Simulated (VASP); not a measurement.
**Shielding tensors and field gradients of SnF2**

Aim: NMR shielding tensors and field gradients of SnF2. The cell has space group P2_12_12_1. The start is a cell from a database of measured crystal structures.

Method: LDA; plane waves and PAW (Sn_d, F), in the first sound run; inputs show where later runs differ, in VASP 6.6.1.

Report form: the programs' logs are mostly left out.

### 1. Starting point

Symmetry: P2_12_12_1, No. 19, orthorhombic system. The conventional cell has a = 4.989 Å, b = 5.139 Å, c = 8.478 Å, α = 90.00°, β = 90.00°, γ = 90.00°. Sn has 4 F at 1.89 to 2.41 Å nearest. Nearest to F lie 2 Sn at 2.40 to 2.41 Å. F has 2 Sn at 1.89 to 2.26 Å nearest. Farther neighbours and most contacts between anions are not listed.

As a file:

```xyz
12
Lattice="4.9889 0.0000 0.0000 0.0000 5.1392 0.0000 0.0000 0.0000 8.4777" Properties=species:S:1:pos:R:3 pbc="T T T"
Sn    3.6219    2.6878    3.1367
Sn    3.8614    2.4514    7.3756
Sn    1.1275    5.0210    5.3410
Sn    1.3670    0.1182    1.1021
F     3.1031    3.6077    0.9749
F     4.3803    1.5315    5.2138
F     0.6086    4.1011    7.5028
F     1.8858    1.0381    3.2639
F     2.2899    3.4073    4.2728
F     0.2045    1.7319    0.0339
F     4.7844    4.3015    4.2049
F     2.6990    0.8377    8.4438
```

### 2. Ground state

Linear response needs an insulator, so the gap is checked first.

File INCAR:

```
SYSTEM = SnF2
PREC = Accurate
ENCUT = 520
EDIFF = 1E-07
NELM = 100
ISMEAR = 0
SIGMA = 0.01
LREAL = .FALSE.
ALGO = Normal
GGA = CA
NBANDS = 69
LORBIT = 11
LWAVE = .FALSE.
LCHARG = .FALSE.
KPAR = 4
```

File POSCAR:

```
SnF2
1.0
    4.9889000000      0.0000000000      0.0000000000
    0.0000000000      5.1392000000      0.0000000000
    0.0000000000      0.0000000000      8.4777000000
Sn F
4 8
Direct
    0.7260000000      0.5230000000      0.3700000000
    0.7740000000      0.4770000000      0.8700000000
    0.2260000000      0.9770000000      0.6300000000
    0.2740000000      0.0230000000      0.1300000000
    0.6220000000      0.7020000000      0.1150000000
    0.8780000000      0.2980000000      0.6150000000
    0.1220000000      0.7980000000      0.8850000000
    0.3780000000      0.2020000000      0.3850000000
    0.4590000000      0.6630000000      0.5040000000
    0.0410000000      0.3370000000      0.0040000000
    0.9590000000      0.8370000000      0.4960000000
    0.5410000000      0.1630000000      0.9960000000
```

File KPOINTS:

```
Automatic mesh
0
Gamma
4 4 3
0 0 0
```

Potentials, in the order of the species: Sn_d and F (PBE family, release 64).

On the command line:

```
> mpirun -np 4 vasp_std
```

Run time: 47 s. Hardware: 4 MPI ranks of AMD EPYC 9R45, shared host; peak memory 1.4 GiB; 3 min of CPU time.

The gap is read on the k-mesh alone, so it is an upper bound where the band edges lie off the mesh. The PAW data sets were made with PBE, though LDA sets exist; this is a small mismatch.

A gap read on the k-mesh alone can miss the band edges.

This step gave:

* free energy (TOTEN): -61.7064 eV
* Fermi energy: 2.288 eV
* pressure: 3.311 GPa
* gap on the k-mesh: 2.786 eV
* least direct gap on the k-mesh: 3.217 eV

The cell has a gap of 2.79 eV on this mesh and a pressure of +3.3 GPa, which holds the misfit of the given cell and coordinates with this functional, and any error of cutoff, mesh and data sets. Spin-orbit coupling is left out, which can shift or reorder these edges. Forces of up to 3.2 eV/Å remain in these settings, which points to faulty coordinates in the entry.

### 3. Shielding tensors

This step: chemical shifts by linear response (GIPAW), LDA; plane waves and PAW (Sn_d, F) (VASP 6.6.1).

LCHIMAG computes the induced currents by linear response. It needs tightly converged orbitals and a cutoff well above the default; LEFG adds the field gradients at no cost.

File INCAR:

```
SYSTEM = SnF2
PREC = Accurate
ENCUT = 520
EDIFF = 1E-08
NELM = 100
ISMEAR = 0
SIGMA = 0.01
LREAL = Auto
ALGO = Normal
GGA = CA
NBANDS = 69
LWAVE = .FALSE.
LCHARG = .FALSE.
KPAR = 4
LCHIMAG = .TRUE.
LEFG = .TRUE.
DQ = 0.001
ICHIBARE = 1
LNMR_SYM_RED = .TRUE.
```

POSCAR is that of step 2.

File KPOINTS:

```
Automatic mesh
0
Gamma
6 6 4
0 0 0
```

PAW data sets: Sn_d and F (LDA family, release 64).

On the command line:

```
> mpirun -np 4 vasp_std
```

The job ended after 65 min (4 MPI ranks; peak memory 11 GiB).

The atoms bear forces, and field gradients depend strongly on their positions. Spin-orbit coupling is left out, which changes shieldings on and beside heavy atoms by much.

Numbers from this step:

| Quantity | Value |
| --- | --- |
| free energy (TOTEN) | -61.2795 eV |
| Fermi energy | 2.349 eV |
| pressure | 3.314 GPa |
| gap on the k-mesh | 2.785 eV |
| least direct gap on the k-mesh | 3.215 eV |

Valence and core; the G = 0 term is that of a spherical sample. NMR shielding, by row:

```csv
atom,isotropic shielding (ppm),span (ppm),skew,isotropic shielding without the G = 0 term (ppm)
Sn1,3480,757.1,0.5709,3472
Sn2,3480,757.1,0.5709,3472
Sn3,3480,757.1,0.5709,3472
Sn4,3480,757.1,0.5709,3472
F5,83.68,135.3,-0.2431,75.99
F6,83.68,135.3,-0.2431,75.99
F7,83.68,135.3,-0.2431,75.99
F8,83.68,135.3,-0.2431,75.99
F9,177.5,230.8,0.4318,169.8
F10,177.5,230.8,0.4318,169.8
F11,177.5,230.8,0.4318,169.8
F12,177.5,230.8,0.4318,169.8
```

Electric field gradients, by row:

```csv
atom,Vxx (V/Å²),Vyy (V/Å²),Vzz (V/Å²),asymmetry
Sn1,163.2,133.1,-296.3,0.102
Sn2,163.2,133.1,-296.3,0.102
Sn3,163.2,133.1,-296.3,0.102
Sn4,163.2,133.1,-296.3,0.102
F5,44.11,3.716,-47.83,0.845
F6,44.11,3.716,-47.83,0.845
F7,44.11,3.716,-47.83,0.845
F8,44.11,3.716,-47.83,0.845
F9,-64.44,-39.41,103.8,0.241
F10,-64.44,-39.41,103.8,0.241
F11,-64.44,-39.41,103.8,0.241
F12,-64.44,-39.41,103.8,0.241
```

### 4. Outcome

```yaml
sn_isotropic_shielding: 3479.9 ppm
f_isotropic_shielding: 83.7, 177.5 ppm
```

At LDA the isotropic shieldings are Sn 3479.9 ppm; F 83.7, 177.5 ppm. The widest tensor is that of Sn1, with a span (largest less smallest principal value) of 757 ppm. The largest field gradient is Vzz = -296 V/Å² at Sn1. Shifts were not obtained, since a shift is the shielding of a reference compound, computed alike, less these values; differences between sites of one element need no reference, and the more shielded site has the lower shift. The G = 0 term is the part set by the sample's shape, taken here for a sphere. Spin-orbit effects on the shifts of and near heavy atoms are left out. No finer mesh was run. The cell has space group P2_12_12_1. The given cell is kept, although it stands at +3.3 GPa at LDA and ENCUT = 520 eV, which holds the mismatch of the given cell with this functional and any basis-set error. The atoms weren't relaxed and carry forces of up to 3.2 eV/Å at LDA in the first shielding run, so the numbers belong to the given coordinates, and a relaxation would change them. So large a force or stress means that the entry has faulty coordinates, and the values can't be taken for those of the compound.

[Lines on the potential files, build, host, timing and source positions are cut from VASP's logs without a mark.]

[Logs are printed without paths, hosts, clocks, repeated set-up lines and the standing remarks that a program may print on its own settings, such as how far it seeks lower states.]

[Hosts, paths, dates, database ids (printed as entryN), source tags and the programs' standing remarks are cut or masked in the printed files.]
